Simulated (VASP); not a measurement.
**NiPSe3: magnetic orders**

Is NiPSe3 a ferromagnet or an antiferromagnet at this level? The start is a computed cell from the Materials Project.

Calculated with VASP 6.6.1; PBE, DFT+U (Ni d 6 eV), spin-polarised, from parallel moments; plane waves and PAW (Ni, P, Se), in the first sound run; inputs show where later runs differ.

## Step 1: The structure

It takes space group C2/m (No. 12, monoclinic). The conventional cell has a = 6.160 Å, b = 10.677 Å, c = 6.932 Å, α = 90.00°, β = 107.18°, γ = 90.00°. Ni has 6 Se at 2.50 to 2.51 Å nearest. Nearest to P lie 1 P at 2.24 Å and 3 Se at 2.25 Å. Nearest to Se lie 1 P at 2.25 Å and 2 Ni at 2.50 Å. Se has 1 P at 2.25 Å and 2 Ni at 2.50 to 2.51 Å nearest. Farther neighbours and most contacts between anions are not listed.

## Step 2: Magnetic order, 10 atoms, start order ferro

Each run starts from other signs of the moments at the same geometry and cutoff; gentle mixing helps it keep them. Any wave vector in a name is a fraction of the reciprocal vectors of the first cell as typed.

INCAR reads:

```
SYSTEM = NiPSe3
PREC = Normal
ENCUT = 350
EDIFF = 1E-06
NELM = 150
ISMEAR = -1
SIGMA = 0.1
LREAL = .FALSE.
ALGO = Normal
GGA = PE
NBANDS = 43
ISPIN = 2
MAGMOM = 2 2 0 0 0 0 0 0 0 0
LDAU = .TRUE.
LDAUTYPE = 2
LDAUL = 2 -1 -1
LDAUU = 6 0 0
LDAUJ = 0 0 0
LDAUPRINT = 1
LASPH = .TRUE.
LMAXMIX = 4
LORBIT = 11
LWAVE = .FALSE.
LCHARG = .TRUE.
KPAR = 4
AMIX = 0.2
BMIX = 1E-04
AMIX_MAG = 0.8
BMIX_MAG = 1E-04
```

POSCAR reads:

```
NiPSe3
1.0
    3.0801810000     -5.3383960000      0.0000000000
    3.0801810000      5.3383960000      0.0000000000
   -2.0475230000      0.0000000000      6.6230390000
Ni P Se
2 2 6
Direct
    0.3333510000      0.6666490000      0.0000000000
    0.6666490000      0.3333510000      0.0000000000
    0.9435870000      0.9435870000      0.8307960000
    0.0564130000      0.0564130000      0.1692040000
    0.2815500000      0.2815500000      0.7688510000
    0.7184500000      0.7184500000      0.2311490000
    0.9227560000      0.5644540000      0.7689520000
    0.5644540000      0.9227560000      0.7689520000
    0.0772440000      0.4355460000      0.2310480000
    0.4355460000      0.0772440000      0.2310480000
```

KPOINTS reads:

```
Automatic mesh
0
Gamma
6 6 4
0 0 0
```

Potentials, in the order of the species: Ni, P and Se (PBE family, release 64).

Command:

```bash
> mpirun -np 4 vasp_std
```

The program printed:

```text
[banner, memory and clock lines left out]
running    4 mpi-ranks, on    1 nodes
 distrk:  each k-point on    1 cores,    4 groups
 distr:  one band on    1 cores,    1 groups

 POSCAR found type information on POSCAR NiP Se
 POSCAR found :  3 types and      10 ions
 LDA part: xc-table for (Slater+PW92), standard interpolation
 POSCAR, INCAR and KPOINTS ok, starting setup
 FFT: planning ... GRIDC
 FFT: planning ... GRID_SOFT
 FFT: planning ... GRID
 WAVECAR not read
 entering main loop
       N       E                     dE             d eps       ncg     rms          rms(c)
DAV:   1     0.395110341635E+03    0.39511E+03   -0.21864E+04  8084   0.105E+03
DAV:   2     0.644158292904E+01   -0.38867E+03   -0.37124E+03  8971   0.260E+02
DAV:   3    -0.360817362805E+02   -0.42523E+02   -0.41416E+02  9997   0.100E+02
DAV:   4    -0.372831419910E+02   -0.12014E+01   -0.11896E+01  9511   0.178E+01
DAV:   5    -0.373127861381E+02   -0.29644E-01   -0.29596E-01  9897   0.271E+00    0.191E+01
DAV:   6    -0.380581439426E+02   -0.74536E+00   -0.71905E+00  9960   0.414E+01    0.159E+01
DAV:   7    -0.382947406596E+02   -0.23660E+00   -0.14295E+00 10334   0.152E+01    0.114E+01
DAV:   8    -0.386871208328E+02   -0.39238E+00   -0.66354E-01 11318   0.102E+01    0.717E+00
DAV:   9    -0.388697306620E+02   -0.18261E+00   -0.10534E+00 10374   0.212E+01    0.285E+00
DAV:  10    -0.389712604017E+02   -0.10153E+00   -0.47059E-01 10607   0.573E+00    0.130E+00
DAV:  11    -0.389609523300E+02    0.10308E-01   -0.10942E-01 10256   0.555E+00    0.703E-01
DAV:  12    -0.389699388085E+02   -0.89865E-02   -0.19411E-02  9854   0.188E+00    0.556E-01
DAV:  13    -0.389735086064E+02   -0.35698E-02   -0.63462E-03 10104   0.138E+00    0.303E-01
DAV:  14    -0.389745002236E+02   -0.99162E-03   -0.59340E-03 11778   0.964E-01    0.964E-02
DAV:  15    -0.389749218930E+02   -0.42167E-03   -0.24924E-03  9416   0.243E-01    0.707E-02
DAV:  16    -0.389750097859E+02   -0.87893E-04   -0.90560E-05 11128   0.129E-01    0.511E-02
DAV:  17    -0.389750843772E+02   -0.74591E-04   -0.14695E-04 12376   0.178E-01    0.299E-02
DAV:  18    -0.389751041642E+02   -0.19787E-04   -0.73677E-05 10482   0.755E-02    0.176E-02
DAV:  19    -0.389751101664E+02   -0.60022E-05   -0.10453E-05 10029   0.309E-02    0.888E-03
DAV:  20    -0.389751134011E+02   -0.32346E-05   -0.23178E-06  5334   0.201E-02    0.559E-03
DAV:  21    -0.389751150741E+02   -0.16731E-05   -0.33443E-06  6593   0.156E-02    0.342E-03
DAV:  22    -0.389751158141E+02   -0.73996E-06   -0.74461E-07  4680   0.127E-02
   1 F= -.38975116E+02 E0= -.38972661E+02  d E =-.490970E-02  mag=     3.9928
```

Elapsed: 66 s, on 4 MPI ranks of Intel Xeon 6975P-C (Granite Rapids), shared host; peak memory 1.7 GiB; 4.1 min of CPU time.

The logs omit lines about the potential files and the build; timing stands in the text.

Parts of OUTCAR (step 2):

```text
ion  position               nearest neighbor table
   1  0.333  0.667  0.000-   8 2.50   9 2.50   5 2.50   6 2.50   7 2.51  10 2.51
   2  0.667  0.333  0.000-   7 2.50  10 2.50   5 2.50   6 2.50   9 2.51   8 2.51
   3  0.944  0.944  0.831-   4 2.24   5 2.25   7 2.25   8 2.25
   4  0.056  0.056  0.169-   3 2.24   6 2.25   9 2.25  10 2.25
   5  0.282  0.282  0.769-   3 2.25   2 2.50   1 2.50
   6  0.718  0.718  0.231-   4 2.25   2 2.50   1 2.50
   7  0.923  0.564  0.769-   3 2.25   2 2.50   1 2.51
   8  0.564  0.923  0.769-   3 2.25   1 2.50   2 2.51
   9  0.077  0.436  0.231-   4 2.25   1 2.50   2 2.51
  10  0.436  0.077  0.231-   4 2.25   2 2.50   1 2.51

  LATTYP: Found a base centered monoclinic cell.
 ALAT       =     6.1603620000
 B/A-ratio  =     1.7331436042
 C/A-ratio  =     1.1253097373
 COS(beta)  =    -0.2953591835

 Subroutine GETGRP returns: Found  4 space group operations
 (whereof  4 operations were pure point group operations)

The static configuration has the point symmetry C_2h.

 Found     47 irreducible k-points:

   k-points           NKPTS =     47   k-points in BZ     NKDIM =     47   number of bands    NBANDS=     43

   dimension x,y,z NGX =    28 NGY =   28 NGZ =   32
   dimension x,y,z NGXF=    56 NGYF=   56 NGZF=   64

   ENCUT  =  350.0 eV  25.72 Ry    5.07 a.u.   9.40  9.40 10.57*2*pi/ulx,y,z

   NELECT =      66.0000    total number of electrons

 k-points in reciprocal lattice and weights: Automatic mesh
   0.00000000  0.00000000  0.00000000       0.007
   0.16666667  0.00000000  0.00000000       0.028
   0.33333333  0.00000000  0.00000000       0.028
   0.50000000  0.00000000  0.00000000       0.014
   0.16666667  0.16666667  0.00000000       0.014
   0.33333333  0.16666667  0.00000000       0.028
   0.50000000  0.16666667  0.00000000       0.028
  -0.33333333  0.16666667 -0.00000000       0.028
  -0.16666667  0.16666667  0.00000000       0.014
[...]
-0.33333333  0.33333333  0.50000000       0.014
   0.50000000  0.50000000  0.50000000       0.007

atom =   1  type =  1  l = 2

 onsite density matrix

spin component  1

  0.9728  0.0201 -0.0000  0.0000 -0.0000
  0.0201  0.9889  0.0000 -0.0000 -0.0000
 -0.0000  0.0000  0.9661  0.0000 -0.0000
  0.0000 -0.0000  0.0000  0.9890 -0.0201
 -0.0000 -0.0000 -0.0000 -0.0201  0.9730

spin component  2

  0.7365 -0.3148  0.0000  0.0000  0.0000
 -0.3148  0.4917 -0.0000  0.0000  0.0000
  0.0000 -0.0000  0.9611 -0.0012  0.0008
  0.0000  0.0000 -0.0012  0.4977  0.3124
  0.0000  0.0000  0.0008  0.3124  0.7373

 occupancies and eigenvectors

  o =  0.2764  v =  0.0000  0.0000  0.0000  0.0000  0.0000  0.5646  0.8253 -0.0000 -0.0000 -0.0000      0.0000  0.0000  0.0000  0.0000  0.0000  0.0000  0.0000  0.0000  0.0000  0.0000
  o =  0.2829  v =  0.0000  0.0000  0.0000  0.0000  0.0000  0.0000  0.0000  0.0021  0.8240 -0.5665      0.0000  0.0000  0.0000  0.0000  0.0000  0.0000  0.0000  0.0000  0.0000  0.0000
  o =  0.9519  v =  0.0000  0.0000  0.0000  0.0000  0.0000 -0.8253  0.5646 -0.0000 -0.0000 -0.0000      0.0000  0.0000  0.0000  0.0000  0.0000  0.0000  0.0000  0.0000  0.0000  0.0000
  o =  0.9520  v =  0.0000  0.0000  0.0000  0.0000  0.0000  0.0000  0.0000  0.0011  0.5665  0.8240      0.0000  0.0000  0.0000  0.0000  0.0000  0.0000  0.0000  0.0000  0.0000  0.0000
  o =  0.9593  v = -0.8283  0.5603 -0.0000  0.0000 -0.0000  0.0000  0.0000  0.0000  0.0000  0.0000      0.0000  0.0000  0.0000  0.0000  0.0000  0.0000  0.0000  0.0000  0.0000  0.0000
  o =  0.9594  v =  0.0000 -0.0000  0.0004  0.5613  0.8276  0.0000  0.0000  0.0000  0.0000  0.0000      0.0000  0.0000  0.0000  0.0000  0.0000  0.0000  0.0000  0.0000  0.0000  0.0000
  o =  0.9611  v =  0.0000  0.0000  0.0000  0.0000  0.0000  0.0000 -0.0000 -1.0000  0.0024 -0.0002      0.0000  0.0000  0.0000  0.0000  0.0000  0.0000  0.0000  0.0000  0.0000  0.0000
  o =  0.9661  v =  0.0000  0.0000  1.0000 -0.0011  0.0003  0.0000  0.0000  0.0000  0.0000  0.0000      0.0000  0.0000  0.0000  0.0000  0.0000  0.0000  0.0000  0.0000  0.0000  0.0000
  o =  1.0025  v = -0.5603 -0.8283  0.0000 -0.0000  0.0000  0.0000  0.0000  0.0000  0.0000  0.0000      0.0000  0.0000  0.0000  0.0000  0.0000  0.0000  0.0000  0.0000  0.0000  0.0000
  o =  1.0026  v =  0.0000  0.0000 -0.0011 -0.8276  0.5613  0.0000  0.0000  0.0000  0.0000  0.0000      0.0000  0.0000  0.0000  0.0000  0.0000  0.0000  0.0000  0.0000  0.0000  0.0000

atom =   2  type =  1  l = 2

 onsite density matrix

spin component  1

spin component  2

 occupancies and eigenvectors

 average (electrostatic) potential at core
       1 -87.6939       2 -87.6939       3 -86.1415       4 -86.1415       5 -54.2126
       6 -54.2126       7 -54.1828       8 -54.1828       9 -54.1828      10 -54.1828

 E-fermi :   4.5590

 spin component 1
 k-point     1 :       0.0000    0.0000    0.0000
  band No.  band energies     occupation
    ...
     31       2.9843      1.00000
     32       3.3698      0.99999
     33       3.4578      0.99998
     34       3.9388      0.99798
     35       3.9875      0.99672
     36       5.3340      0.00043
     37       5.7463      0.00001
     38       6.8081      0.00000
     39       6.9732      0.00000
     40       7.3702      0.00000
    ...

 k-point     2 :       0.1667    0.0000    0.0000
  band No.  band energies     occupation
    ...
     31       2.9381      1.00000
     32       3.3291      1.00000
     33       3.3774      0.99999
     34       3.4699      0.99998
     35       3.8280      0.99933
     36       5.8405      0.00000
     37       6.1412      0.00000
     38       6.9600      0.00000
     39       7.0153      0.00000
     40       7.2716      0.00000
    ...

 k-point     3 :       0.3333    0.0000    0.0000
  band No.  band energies     occupation
    ...
     31       2.9412      1.00000
     32       3.1497      1.00000
     33       3.3345      1.00000
     34       3.5878      0.99994
     35       3.6924      0.99983
     36       5.8856      0.00000
     37       6.0223      0.00000
     38       6.9222      0.00000
     39       7.1174      0.00000
     40       7.3540      0.00000
    ...

 k-point     4 :       0.5000    0.0000    0.0000
  band No.  band energies     occupation
    ...
     31       2.9795      1.00000
     32       2.9856      1.00000
     33       3.3224      1.00000
     34       3.5243      0.99997
     35       3.8865      0.99880
     36       5.6069      0.00003
     37       5.7591      0.00001
     38       6.8623      0.00000
     39       7.0717      0.00000
     40       7.2231      0.00000
    ...

 k-point     5 :       0.1667    0.1667    0.0000
  band No.  band energies     occupation
    ...
     31       2.7005      1.00000
     32       3.1048      1.00000
     33       3.4236      0.99999
     34       3.4648      0.99998
     35       3.8311      0.99931
     36       5.7867      0.00000
     37       5.9448      0.00000
     38       7.0486      0.00000
     39       7.1789      0.00000
     40       7.3505      0.00000
    ...

 k-point     6 :       0.3333    0.1667    0.0000
  band No.  band energies     occupation
    ...
     31       2.7667      1.00000
     32       3.2544      1.00000
     33       3.2945      1.00000
     34       3.4998      0.99997
     35       3.9232      0.99827
     36       5.4481      0.00014
     37       5.6074      0.00003
     38       6.7448      0.00000
     39       7.0127      0.00000
     40       7.2204      0.00000
    ...

  Total        2.7189560      2.6374023      6.0641903      0.0000000      0.0000000     -0.0159388
  in kB       20.0003882     19.4004868     44.6076222      0.0000000      0.0000000     -0.1172443
  external PRESSURE =      28.0028324 kB  Pullay stress =       0.0000000 kB

  energy-cutoff  :      350.00
  volume of cell :      217.81
      direct lattice vectors                 reciprocal lattice vectors
     3.080181000 -5.338396000  0.000000000     0.162328123 -0.093661092  0.050183996
     3.080181000  5.338396000  0.000000000     0.162328123  0.093661092  0.050183996
    -2.047523000  0.000000000  6.623039000     0.000000000  0.000000000  0.150988089

 POSITION                                       TOTAL-FORCE (eV/Angst)
 -----------------------------------------------------------------------------------
      3.08018      1.77928      0.00000        -0.000000      0.027992      0.000000
      3.08018     -1.77928      0.00000        -0.000000     -0.027992      0.000000
      4.11176      0.00000      5.50239        -0.046072      0.000000      0.681137
      0.00108      0.00000      1.12064         0.046072      0.000000     -0.681137
      0.16021      0.00000      5.09213        -0.442173      0.000000     -0.705213
      3.95263      0.00000      1.53091         0.442173      0.000000      0.705213
      3.00643     -1.91276      5.09280         0.236125      0.390969     -0.679015
      3.00643      1.91276      5.09280         0.236125     -0.390969     -0.679015
      1.10641      1.91276      1.53024        -0.236125     -0.390969      0.679015
      1.10641     -1.91276      1.53024        -0.236125      0.390969      0.679015
 -----------------------------------------------------------------------------------
    total drift:                                0.000000     -0.000000     -0.000000

  FREE ENERGIE OF THE ION-ELECTRON SYSTEM (eV)
  ---------------------------------------------------
  free  energy   TOTEN  =       -38.9751158141 eV

  energy  without entropy=      -38.9702061106  energy(sigma->0) =      -38.97266096

 total charge
# of ion       s       p       d       tot
------------------------------------------
    1        0.390   0.431   8.289   9.110
    2        0.390   0.431   8.289   9.110
    3        1.029   1.367   0.000   2.396
    4        1.029   1.367   0.000   2.396
    5        1.482   2.314   0.048   3.844
    6        1.482   2.314   0.048   3.844
    7        1.484   2.311   0.048   3.843
    8        1.484   2.311   0.048   3.843
    9        1.484   2.311   0.048   3.843
   10        1.484   2.311   0.048   3.843
--------------------------------------------------
tot         11.736  17.467  16.868  46.071

 magnetization (x)
# of ion       s       p       d       tot
------------------------------------------
    1        0.004   0.003   1.465   1.471
    2        0.004   0.003   1.465   1.471
    3        0.003   0.008   0.000   0.012
    4        0.003   0.008   0.000   0.012
    5        0.010   0.088   0.003   0.101
    6        0.010   0.088   0.003   0.101
    7        0.010   0.089   0.002   0.101
    8        0.010   0.089   0.002   0.101
    9        0.010   0.089   0.002   0.101
   10        0.010   0.089   0.002   0.101
--------------------------------------------------
tot          0.072   0.554   2.944   3.571

[... 6 further parts left out ...]
```

The magnetic state follows from one typed start and may not be the lowest. The gap is read on the k-mesh alone, so it is an upper bound where the band edges lie off the mesh.

Numbers from this step:

* electronic cycles: 22
* electrons: 66
* free energy (TOTEN): -38.98 eV
* energy at zero smearing: -38.97 eV
* Fermi energy: 4.559 eV
* moment of the cell, from the last line of the log: 3.993 μB
* metallic: no
* gap on the k-mesh: 0.6950 eV
* least direct gap on the k-mesh: 0.6950 eV

Spin moment in the PAW sphere by atom:

| atom | spin moment in the PAW sphere (μB) |
| --- | --- |
| Ni1 | 1.47 |
| Ni2 | 1.47 |
| P3 | 0.01 |
| P4 | 0.01 |
| Se5 | 0.10 |
| Se6 | 0.10 |
| Se7 | 0.10 |
| Se8 | 0.10 |
| Se9 | 0.10 |
| Se10 | 0.10 |

Force by atom:

| atom | x (eV/Å) | y (eV/Å) | z (eV/Å) | size |
| --- | --- | --- | --- | --- |
| Ni1 | 0.000 | 0.028 | 0.000 | 0.028 |
| Ni2 | 0.000 | -0.028 | 0.000 | 0.028 |
| P3 | -0.046 | 0.000 | 0.681 | 0.683 |
| P4 | 0.046 | 0.000 | -0.681 | 0.683 |
| Se5 | -0.442 | 0.000 | -0.705 | 0.832 |
| Se6 | 0.442 | 0.000 | 0.705 | 0.832 |
| Se7 | 0.236 | 0.391 | -0.679 | 0.818 |
| Se8 | 0.236 | -0.391 | -0.679 | 0.818 |
| Se9 | -0.236 | -0.391 | 0.679 | 0.818 |
| Se10 | -0.236 | 0.391 | 0.679 | 0.818 |

Spin density in the ac plane of the conventional cell at fractional y = 0.000, with atoms of P and Se within 0.2 Å of it.

Ten even steps from '_' (-1.71 × 1e-2 e/Å³) to '@' (3.94 × 1e-2 e/Å³), each cell a mean:
```
--------======--::::::------------
------++##%%**==--::::------------
::::==**@@@@%%**------------------
::::--++====##**==--------====----
==--==--__..====--------====++****
========----------------====++**++
====++++==----------------========
--======--------------------------
----------------------------------
----------------------------------
----------------------------------
--====--------------------========
==++++====----------------==++====
++##**++==----------==--..::======
==++++====--------==++--__--==----
::::--------------++##%%####++--::
------------------==##@@@@##==----
--------------::::--==****==------
--------------::::::--------------
```
Columns run along a (6.2 Å), rows up along c (6.9 Å), edges of the conventional cell, whose origin can differ from the input's. Atoms in or near the plane, at fractional coordinates: P at (0.94, 0.83), P at (0.06, 0.17), Se at (0.28, 0.77), Se at (0.72, 0.23).

Valence density in the ac plane of the conventional cell at fractional y = 0.000, with atoms of P and Se within 0.2 Å of it. It is the smooth field of the valence electrons, not physical close to the nuclei.

Ten even steps from '0' (-0.12 e/Å³) to '9' (0.84 e/Å³), each cell a mean:
```
96433333222112369
87546775321123578
68788997321124641
89994387321225721
87981386211235767
55798974211123555
23589742111122222
22344321111111111
11222111111111111
11111111111111111
11111111111223221
22221111112466532
33332111124899853
66653211237857976
74663211258505989
20563211259768899
55642111258987678
98532112235544458
97422222223222358
```
Columns run along a (6.2 Å), rows up along c (6.9 Å), edges of the conventional cell, whose origin can differ from the input's. Atoms in or near the plane, at fractional coordinates: P at (0.94, 0.83), P at (0.06, 0.17), Se at (0.28, 0.77), Se at (0.72, 0.23).

The largest moment at the end is 1.47 μB, and the moments of the cell sum to 3.99 μB.

[end of part 1 of 3]

[Lines on the potential files, build, host, timing and source positions are cut from VASP's logs without a mark.]

[Logs are printed without paths, hosts, clocks, repeated set-up lines and the standing remarks that a program may print on its own settings, such as how far it seeks lower states.]

[Hosts, paths, dates, database ids (printed as entryN), source tags and the programs' standing remarks are cut or masked in the printed files.]

[Runs that stopped without an error message from VASP are left out.]

[In band tables of VASP the shares of atoms and orbitals are scaled to a sum of 1 inside the atoms' spheres.]
